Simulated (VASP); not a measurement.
# Vibrations of TaSe2: a test of the settings

How far do the zone-centre frequencies of TaSe2 depend on the numerical settings? The starting structure is a measured crystal structure from the Crystallography Open Database.

Method: Kohn-Sham DFT with plane waves and PAW; LDA, in VASP 6.6.1.

### Step 1. Set-up

The structure is hexagonal, space group P6_3/mmc (No. 194). Conventional cell: a = 3.430 Å, b = 3.430 Å, c = 12.710 Å, α = 90.00°, β = 90.00°, γ = 120.00°. Ta has 6 Se at 2.60 Å nearest. Se has 3 Ta at 2.60 Å nearest. Farther neighbours and most contacts between anions are not listed.

### Step 2. Reference modes

The cell comes from a relaxation at this level, not shown (122.07 Å³).

File INCAR:

```
SYSTEM = TaSe2
PREC = Accurate
ENCUT = 450
EDIFF = 1E-08
NELM = 100
ISMEAR = 1
SIGMA = 0.15
LREAL = .FALSE.
ALGO = Normal
GGA = CA
NBANDS = 29
LASPH = .TRUE.
LORBIT = 11
LWAVE = .FALSE.
LCHARG = .FALSE.
KPAR = 8
IBRION = 6
NFREE = 2
POTIM = 0.015
NSW = 1
ISIF = 2
```

File POSCAR:

```
TaSe2
1.0
    3.3971654232      0.0000000000      0.0000000000
   -1.6985827116      2.9420315574      0.0000000000
    0.0000000000      0.0000000000     12.2133567480
Ta Se
2 4
Direct
    0.0000000000      0.0000000000      0.7500000000
    0.0000000000      0.0000000000      0.2500000000
    0.6666666667      0.3333333333      0.8860642009
    0.3333333333      0.6666666667      0.3860642009
    0.6666666667      0.3333333333      0.6139357991
    0.3333333333      0.6666666667      0.1139357991
```

File KPOINTS:

```
Automatic mesh
0
Gamma
12 12 4
0 0 0
```

Potentials, in the order of the species: Ta_pv and Se (LDA family, release 64).

On the command line:

```sh
mpirun -np 8 vasp_std
```

Output:

```text
[banner, memory and clock lines left out]
running    8 mpi-ranks, on    1 nodes
 distrk:  each k-point on    1 cores,    8 groups
 distr:  one band on    1 cores,    1 groups

 POSCAR found type information on POSCAR TaSe
 POSCAR found :  2 types and       6 ions
|                                                                             |
|           W    W    AA    RRRRR   N    N  II  N    N   GGGG   !!!           |
|           W    W   A  A   R    R  NN   N  II  NN   N  G    G  !!!           |
|           W    W  A    A  R    R  N N  N  II  N N  N  G       !!!           |
|           W WW W  AAAAAA  RRRRR   N  N N  II  N  N N  G  GGG   !            |
|           WW  WW  A    A  R   R   N   NN  II  N   NN  G    G                |
|           W    W  A    A  R    R  N    N  II  N    N   GGGG   !!!           |
|                                                                             |
|     For optimal performance we recommend to set                             |
|       NCORE = 2 up to number-of-cores-per-socket                            |
|     NCORE specifies how many cores store one orbital (NPAR=cpu/NCORE).      |
|     This setting can greatly improve the performance of VASP for DFT.       |
|     The default, NCORE=1 might be grossly inefficient on modern             |
|     multi-core architectures or massively parallel machines. Do your        |
|     Unfortunately you need to use the default for GW and RPA                |
|     calculations (for HF NCORE is supported but not extensively tested      |
|     yet).                                                                   |
|                                                                             |

 LDA part: xc-table for (Slater(with rela. corr.)+CA(PZ))
 , standard interpolation
 POSCAR, INCAR and KPOINTS ok, starting setup
 FFT: planning ... GRIDC
 FFT: planning ... GRID_SOFT
 FFT: planning ... GRID
 WAVECAR not read
 entering main loop
       N       E                     dE             d eps       ncg     rms          rms(c)
DAV:   1     0.317908961610E+03    0.31791E+03   -0.21398E+04  3506   0.131E+03
DAV:   2    -0.300937615998E+02   -0.34800E+03   -0.33788E+03  4102   0.325E+02
DAV:   3    -0.490610447502E+02   -0.18967E+02   -0.18648E+02  4143   0.695E+01
DAV:   4    -0.494386734700E+02   -0.37763E+00   -0.37530E+00  4148   0.961E+00
DAV:   5    -0.494460213023E+02   -0.73478E-02   -0.73404E-02  4110   0.123E+00    0.229E+01
DAV:   6    -0.476730687684E+02    0.17730E+01   -0.87147E+00  3939   0.145E+01    0.108E+01
DAV:   7    -0.474682101706E+02    0.20486E+00   -0.31655E+00  3928   0.700E+00    0.415E+00
DAV:   8    -0.473390241182E+02    0.12919E+00   -0.51908E-01  4211   0.378E+00    0.756E-01
DAV:   9    -0.473387757262E+02    0.24839E-03   -0.38480E-02  4164   0.900E-01    0.312E-01
DAV:  10    -0.473375313219E+02    0.12444E-02   -0.12841E-02  4299   0.624E-01    0.157E-01
DAV:  11    -0.473374305791E+02    0.10074E-03   -0.31647E-03  4124   0.284E-01    0.113E-01
DAV:  12    -0.473373460858E+02    0.84493E-04   -0.19722E-04  4098   0.827E-02    0.529E-02
DAV:  13    -0.473373300393E+02    0.16046E-04   -0.11400E-04  4190   0.515E-02    0.583E-03
DAV:  14    -0.473373302874E+02   -0.24804E-06   -0.28011E-06  4014   0.968E-03    0.318E-03
DAV:  15    -0.473373303215E+02   -0.34091E-07   -0.20532E-07  4460   0.185E-03    0.244E-03
DAV:  16    -0.473373302794E+02    0.42081E-07   -0.14448E-07  4233   0.200E-03    0.291E-04
DAV:  17    -0.473373302791E+02    0.30013E-09   -0.96252E-09  2489   0.473E-04
   1 F= -.47337330E+02 E0= -.47336605E+02  d E =-.217680E-02
[... from here on, the cycles between the ionic steps are left out ...]
   2 F= -.47335776E+02 E0= -.47335029E+02  d E =-.224097E-02
   3 F= -.47335776E+02 E0= -.47335029E+02  d E =-.224098E-02
   4 F= -.47335019E+02 E0= -.47334275E+02  d E =-.223021E-02
   5 F= -.47335019E+02 E0= -.47334275E+02  d E =-.223014E-02
   6 F= -.47336618E+02 E0= -.47335886E+02  d E =-.219757E-02
   7 F= -.47336618E+02 E0= -.47335886E+02  d E =-.219763E-02
   8 F= -.47335853E+02 E0= -.47335001E+02  d E =-.255587E-02
 Finite differences progress:
  Degree of freedom:   4/  4
  Displacement:        1/  2
  Total:               7/  8
 bond charge predicted
       N       E                     dE             d eps       ncg     rms          rms(c)
DAV:   1    -0.473337250212E+02    0.21276E-02   -0.72390E-01  4124   0.322E+00    0.475E-01
DAV:   2    -0.473387908795E+02   -0.50659E-02   -0.70831E-02  4716   0.870E-01    0.318E-01
DAV:   3    -0.473364354220E+02    0.23555E-02   -0.54585E-02  5365   0.560E-01    0.213E-01
DAV:   4    -0.473358074562E+02    0.62797E-03   -0.46495E-03  5094   0.189E-01    0.101E-01
DAV:   5    -0.473357926181E+02    0.14838E-04   -0.25891E-04  4679   0.747E-02    0.213E-02
DAV:   6    -0.473357918830E+02    0.73507E-06   -0.21750E-05  4717   0.230E-02    0.139E-02
DAV:   7    -0.473357902569E+02    0.16261E-05   -0.43345E-06  4782   0.960E-03    0.708E-03
DAV:   8    -0.473357898541E+02    0.40286E-06   -0.28780E-06  4736   0.698E-03    0.183E-03
DAV:   9    -0.473357898529E+02    0.12110E-08   -0.24386E-07  4652   0.217E-03    0.159E-03
DAV:  10    -0.473357898436E+02    0.92837E-08   -0.17856E-08  3200   0.602E-04
   9 F= -.47335790E+02 E0= -.47335175E+02  d E =-.184559E-02
 Finite differences progress:
  Degree of freedom:   4/  4
  Displacement:        2/  2
  Total:               8/  8
```

The job ended after 13 min (8 MPI ranks of AMD EPYC 7R13 (Zen 3), shared host; peak memory 8.8 GiB).

The logs omit lines about the potential files and the build; timing stands in the text.

OUTCAR, selected parts (step 2):

```text
ion  position               nearest neighbor table
   1  0.000  0.000  0.750-   3 2.57   5 2.57   3 2.57   5 2.57   3 2.57   5 2.57
   2  0.000  0.000  0.250-   4 2.57   6 2.57   4 2.57   6 2.57   4 2.57   6 2.57
   3  0.667  0.333  0.886-   1 2.57   1 2.57   1 2.57
   4  0.333  0.667  0.386-   2 2.57   2 2.57   2 2.57
   5  0.667  0.333  0.614-   1 2.57   1 2.57   1 2.57
   6  0.333  0.667  0.114-   2 2.57   2 2.57   2 2.57

  LATTYP: Found a hexagonal cell.
 ALAT       =     3.3971654232
 C/A-ratio  =     3.5951610318

 Subroutine GETGRP returns: Found 24 space group operations
 (whereof 12 operations were pure point group operations)

The static configuration has the point symmetry D_3d.
 The point group associated with its full space group is D_6h.

 Found     57 irreducible k-points:

   k-points           NKPTS =     57   k-points in BZ     NKDIM =     57   number of bands    NBANDS=     29

   dimension x,y,z NGX =    24 NGY =   24 NGZ =   90
   dimension x,y,z NGXF=    48 NGYF=   48 NGZF=  180

   ENCUT  =  450.0 eV  33.07 Ry    5.75 a.u.   5.88  5.88 21.13*2*pi/ulx,y,z

   NELECT =      46.0000    total number of electrons

 k-points in reciprocal lattice and weights: Automatic mesh
   0.00000000  0.00000000  0.00000000       0.002
   0.08333333  0.00000000  0.00000000       0.010
   0.16666667  0.00000000  0.00000000       0.010
   0.25000000  0.00000000  0.00000000       0.010
   0.33333333  0.00000000  0.00000000       0.010
   0.41666667  0.00000000  0.00000000       0.010
   0.50000000  0.00000000  0.00000000       0.005
   0.08333333  0.08333333  0.00000000       0.010
   0.16666667  0.08333333  0.00000000       0.021
[...]
0.33333333  0.25000000  0.50000000       0.021
   0.33333333  0.33333333  0.50000000       0.003

 average (electrostatic) potential at core
       1 -38.3344       2 -38.3479       3 -59.2386       4 -59.2284       5 -59.2189
       6 -59.2251

 E-fermi :   4.8266

 k-point     1 :       0.0000    0.0000    0.0000
  band No.  band energies     occupation
    ...
     17       2.8486      2.00000
     18       3.8905      2.00000
     19       3.8905      2.00000
     20       3.9672      2.00000
     21       3.9672      2.00000
     22       4.9899     -0.06414
     23       5.1204     -0.01823
     24       6.2663     -0.00000
     25       7.9065      0.00000
     26       7.9065      0.00000
    ...

 k-point     2 :       0.0833    0.0000    0.0000
  band No.  band energies     occupation
    ...
     17       2.9403      2.00000
     18       3.5673      2.00000
     19       3.6888      2.00000
     20       3.8177      2.00000
     21       3.8443      2.00000
     22       4.9841     -0.05919
     23       5.0530     -0.05447
     24       5.9862     -0.00000
     25       7.8412      0.00000
     26       7.9186      0.00000
    ...

 k-point     3 :       0.1667    0.0000    0.0000
  band No.  band energies     occupation
    ...
     19       3.2542      2.00000
     20       3.3806      2.00000
     21       3.4407      2.00000
     22       4.8107      1.17795
     23       4.8590      0.64335
     24       5.3816     -0.00000
     25       7.2583     -0.00000
     26       7.6878     -0.00000
     27       7.8248     -0.00000
     28       8.1448      0.00000
    ...

  Total        0.1549363      0.1549363      0.3690539      0.0000000      0.0000000     -0.0000000
  in kB        2.0335957      2.0335957      4.8439690      0.0000000      0.0000000     -0.0000000
  external PRESSURE =       2.9703868 kB  Pullay stress =       0.0000000 kB

  energy-cutoff  :      450.00
  volume of cell :      122.07
      direct lattice vectors                 reciprocal lattice vectors
     3.397165423  0.000000000  0.000000000     0.294363057  0.169950590  0.000000000
    -1.698582712  2.942031557  0.000000000     0.000000000  0.339901181  0.000000000
     0.000000000  0.000000000 12.213356748     0.000000000  0.000000000  0.081877572

 POSITION                                       TOTAL-FORCE (eV/Angst)
 -----------------------------------------------------------------------------------
      0.00000      0.00000      9.16002         0.000000     -0.000000     -0.157004
      0.00000      0.00000      3.05334         0.000000      0.000000      0.010181
      1.69858      0.98068     10.80682         0.000000     -0.000000      0.205395
     -0.00000      1.96135      4.71514        -0.000000     -0.000000     -0.004843
      1.69858      0.98068      7.49822        -0.000000     -0.000000     -0.037312
     -0.00000      1.96135      1.39154        -0.000000     -0.000000     -0.016416
 -----------------------------------------------------------------------------------
    total drift:                                0.000000     -0.000000      0.000049

  FREE ENERGIE OF THE ION-ELECTRON SYSTEM (eV)
  ---------------------------------------------------
  free  energy   TOTEN  =       -47.3357898436 eV

  energy  without entropy=      -47.3339442575  energy(sigma->0) =      -47.33517465

 Eigenvectors and eigenvalues of the dynamical matrix
 ----------------------------------------------------

   1 f  =    8.143698 THz    51.168364 2PiTHz  271.644526 cm-1    33.679614 meV
             X         Y         Z           dx          dy          dz
      0.000000  0.000000  9.160018    -0.000000   -0.000000    0.462367
      0.000000  0.000000  3.053339    -0.000000    0.000000   -0.462367
      1.698583  0.980677 10.821818     0.000000    0.000000   -0.378297
     -0.000000  1.961354  4.715140     0.000000   -0.000000    0.378297
      1.698583  0.980677  7.498217     0.000000    0.000000   -0.378297
     -0.000000  1.961354  1.391539     0.000000   -0.000000    0.378297

   2 f  =    7.483344 THz    47.019237 2PiTHz  249.617488 cm-1    30.948610 meV
             X         Y         Z           dx          dy          dz
      0.000000  0.000000  9.160018    -0.000000   -0.000000    0.482692
      0.000000  0.000000  3.053339    -0.000000    0.000000    0.482692
      1.698583  0.980677 10.821818     0.000000    0.000000   -0.365383
     -0.000000  1.961354  4.715140     0.000000   -0.000000   -0.365383
      1.698583  0.980677  7.498217     0.000000    0.000000   -0.365383
     -0.000000  1.961354  1.391539     0.000000   -0.000000   -0.365383

   3 f  =    7.110315 THz    44.675427 2PiTHz  237.174580 cm-1    29.405887 meV
             X         Y         Z           dx          dy          dz
      0.000000  0.000000  9.160018     0.000000    0.000000   -0.000000
      0.000000  0.000000  3.053339     0.000000   -0.000000   -0.000000
      1.698583  0.980677 10.821818    -0.000000   -0.000000   -0.500000
     -0.000000  1.961354  4.715140    -0.000000   -0.000000   -0.500000
      1.698583  0.980677  7.498217     0.000000   -0.000000    0.500000
     -0.000000  1.961354  1.391539    -0.000000    0.000000    0.500000

   4 f  =    6.865912 THz    43.139797 2PiTHz  229.022173 cm-1    28.395118 meV
             X         Y         Z           dx          dy          dz
      0.000000  0.000000  9.160018     0.000000   -0.000000   -0.000000
      0.000000  0.000000  3.053339     0.000000    0.000000   -0.000000
      1.698583  0.980677 10.821818    -0.000000    0.000000    0.500000
     -0.000000  1.961354  4.715140    -0.000000   -0.000000   -0.500000
      1.698583  0.980677  7.498217    -0.000000    0.000000   -0.500000
     -0.000000  1.961354  1.391539    -0.000000   -0.000000    0.500000

   5 f  =    6.391506 THz    40.159014 2PiTHz  213.197678 cm-1    26.433131 meV
             X         Y         Z           dx          dy          dz
      0.000000  0.000000  9.160018     0.000000   -0.482649    0.000000
      0.000000  0.000000  3.053339     0.000000   -0.482649    0.000000
      1.698583  0.980677 10.821818    -0.000000    0.365411   -0.000000
     -0.000000  1.961354  4.715140    -0.000000    0.365411   -0.000000
      1.698583  0.980677  7.498217    -0.000000    0.365411    0.000000
     -0.000000  1.961354  1.391539    -0.000000    0.365411    0.000000

   6 f  =    6.391506 THz    40.159014 2PiTHz  213.197678 cm-1    26.433131 meV
             X         Y         Z           dx          dy          dz
      0.000000  0.000000  9.160018     0.482649    0.000000    0.000000
      0.000000  0.000000  3.053339     0.482649    0.000000   -0.000000
      1.698583  0.980677 10.821818    -0.365411   -0.000000   -0.000000
     -0.000000  1.961354  4.715140    -0.365411   -0.000000    0.000000
      1.698583  0.980677  7.498217    -0.365411   -0.000000    0.000000
     -0.000000  1.961354  1.391539    -0.365411   -0.000000   -0.000000

   7 f  =    6.258337 THz    39.322288 2PiTHz  208.755635 cm-1    25.882388 meV
             X         Y         Z           dx          dy          dz
      0.000000  0.000000  9.160018     0.000002    0.477982   -0.000000
      0.000000  0.000000  3.053339    -0.000002   -0.477982   -0.000000
      1.698583  0.980677 10.821818    -0.000001   -0.368465   -0.000000
     -0.000000  1.961354  4.715140     0.000001    0.368465   -0.000000
      1.698583  0.980677  7.498217    -0.000001   -0.368465   -0.000000
     -0.000000  1.961354  1.391539     0.000001    0.368465    0.000000

   8 f  =    6.258337 THz    39.322288 2PiTHz  208.755635 cm-1    25.882388 meV
             X         Y         Z           dx          dy          dz
      0.000000  0.000000  9.160018     0.477982   -0.000002   -0.000000
      0.000000  0.000000  3.053339    -0.477982    0.000002    0.000000
      1.698583  0.980677 10.821818    -0.368465    0.000001    0.000000
     -0.000000  1.961354  4.715140     0.368465   -0.000001   -0.000000
      1.698583  0.980677  7.498217    -0.368465    0.000001   -0.000000
     -0.000000  1.961354  1.391539     0.368465   -0.000001    0.000000

   9 f  =    4.211830 THz    26.463706 2PiTHz  140.491512 cm-1    17.418720 meV
             X         Y         Z           dx          dy          dz
      0.000000  0.000000  9.160018    -0.000000   -0.000000    0.000000
      0.000000  0.000000  3.053339    -0.000000    0.000000   -0.000000
      1.698583  0.980677 10.821818    -0.000004   -0.500000    0.000000
     -0.000000  1.961354  4.715140     0.000004    0.500000   -0.000000
      1.698583  0.980677  7.498217     0.000004    0.500000    0.000000
     -0.000000  1.961354  1.391539    -0.000004   -0.500000   -0.000000

  10 f  =    4.211830 THz    26.463706 2PiTHz  140.491512 cm-1    17.418720 meV
             X         Y         Z           dx          dy          dz
      0.000000  0.000000  9.160018     0.000000    0.000000   -0.000000
      0.000000  0.000000  3.053339    -0.000000    0.000000    0.000000
      1.698583  0.980677 10.821818     0.500000   -0.000004    0.000000
     -0.000000  1.961354  4.715140    -0.500000    0.000004    0.000000
      1.698583  0.980677  7.498217    -0.500000    0.000004    0.000000
     -0.000000  1.961354  1.391539     0.500000   -0.000004    0.000000

  11 f  =    4.150774 THz    26.080084 2PiTHz  138.454926 cm-1    17.166215 meV
             X         Y         Z           dx          dy          dz
      0.000000  0.000000  9.160018    -0.000000    0.000000   -0.000000
      0.000000  0.000000  3.053339     0.000000   -0.000000   -0.000000
      1.698583  0.980677 10.821818     0.000003    0.500000   -0.000000
     -0.000000  1.961354  4.715140     0.000003    0.500000   -0.000000
      1.698583  0.980677  7.498217    -0.000003   -0.500000   -0.000000
     -0.000000  1.961354  1.391539    -0.000003   -0.500000   -0.000000

  12 f  =    4.150774 THz    26.080084 2PiTHz  138.454926 cm-1    17.166215 meV
             X         Y         Z           dx          dy          dz
      0.000000  0.000000  9.160018     0.000000    0.000000    0.000000
      0.000000  0.000000  3.053339     0.000000    0.000000   -0.000000
      1.698583  0.980677 10.821818     0.500000   -0.000003   -0.000000
     -0.000000  1.961354  4.715140     0.500000   -0.000003   -0.000000
      1.698583  0.980677  7.498217    -0.500000    0.000003   -0.000000
     -0.000000  1.961354  1.391539    -0.500000    0.000003   -0.000000

  13 f  =    1.361959 THz     8.557438 2PiTHz   45.430049 cm-1     5.632606 meV
             X         Y         Z           dx          dy          dz
      0.000000  0.000000  9.160018    -0.000000   -0.000000   -0.534992
      0.000000  0.000000  3.053339     0.000000    0.000000    0.534992
      1.698583  0.980677 10.821818    -0.000000   -0.000000   -0.326943
     -0.000000  1.961354  4.715140     0.000000    0.000000    0.326943
      1.698583  0.980677  7.498217    -0.000000   -0.000000   -0.326943
     -0.000000  1.961354  1.391539     0.000000    0.000000    0.326943
    [... 42 further lines ...]
     -0.000000  1.961354  4.715140    -0.016311   -0.340894    0.000000
      1.698583  0.980677  7.498217    -0.016311   -0.340894    0.000000
     -0.000000  1.961354  1.391539    -0.016311   -0.340894    0.000000

 ELASTIC MODULI CONTR FROM IONIC RELAXATION (kBar)
 Direction    XX          YY          ZZ          XY          YZ          ZX
 --------------------------------------------------------------------------------
 XX        -383.5755   -203.1655   -724.1385     -0.0000      0.0000     -0.0000
 YY        -203.1655   -383.5755   -724.1385      0.0000     -0.0000      0.0000
 ZZ        -724.1385   -724.1385  -1787.4208      0.0000      0.0000     -0.0000
 XY          -0.0000      0.0000      0.0000    -90.2050      0.0000      0.0000
 YZ           0.0000      0.0000      0.0000      0.0000   -621.0045     -0.0000
 ZX          -0.0000      0.0000     -0.0000      0.0000     -0.0000   -621.0045
 --------------------------------------------------------------------------------

 total charge
# of ion       s       p       d       tot
------------------------------------------
    1        0.293   6.188   2.391   8.871
    2        0.293   6.188   2.391   8.871
    3        1.474   2.377   0.061   3.913
    4        1.474   2.377   0.061   3.913
    5        1.474   2.377   0.061   3.913
    6        1.474   2.377   0.061   3.913
--------------------------------------------------
tot          6.481  21.885   5.027  33.393

[... 3 further parts left out ...]
```

The last energy, forces, stress and levels in OUTCAR belong to the last displaced cell, not to the cell of POSCAR.

Reference: the zone-centre modes are at the top B1g (2) 271.6, A2u 249.6, A1g 237.2, B2u 229.0 cm⁻¹, at the bottom E2u 140.5, E1g 138.5, B1g (1) 45.4, E2g (1) 27.2 cm⁻¹, with 2 more of the listed ones between.

(Part 1 of 2 ends here.)

[Lines on the potential files, build, host, timing and source positions are cut from VASP's logs without a mark.]

[Logs are printed without paths, hosts, clocks, repeated set-up lines and the standing remarks that a program may print on its own settings, such as how far it seeks lower states.]

[Hosts, paths, dates, database ids (printed as entryN), source tags and the programs' standing remarks are cut or masked in the printed files.]
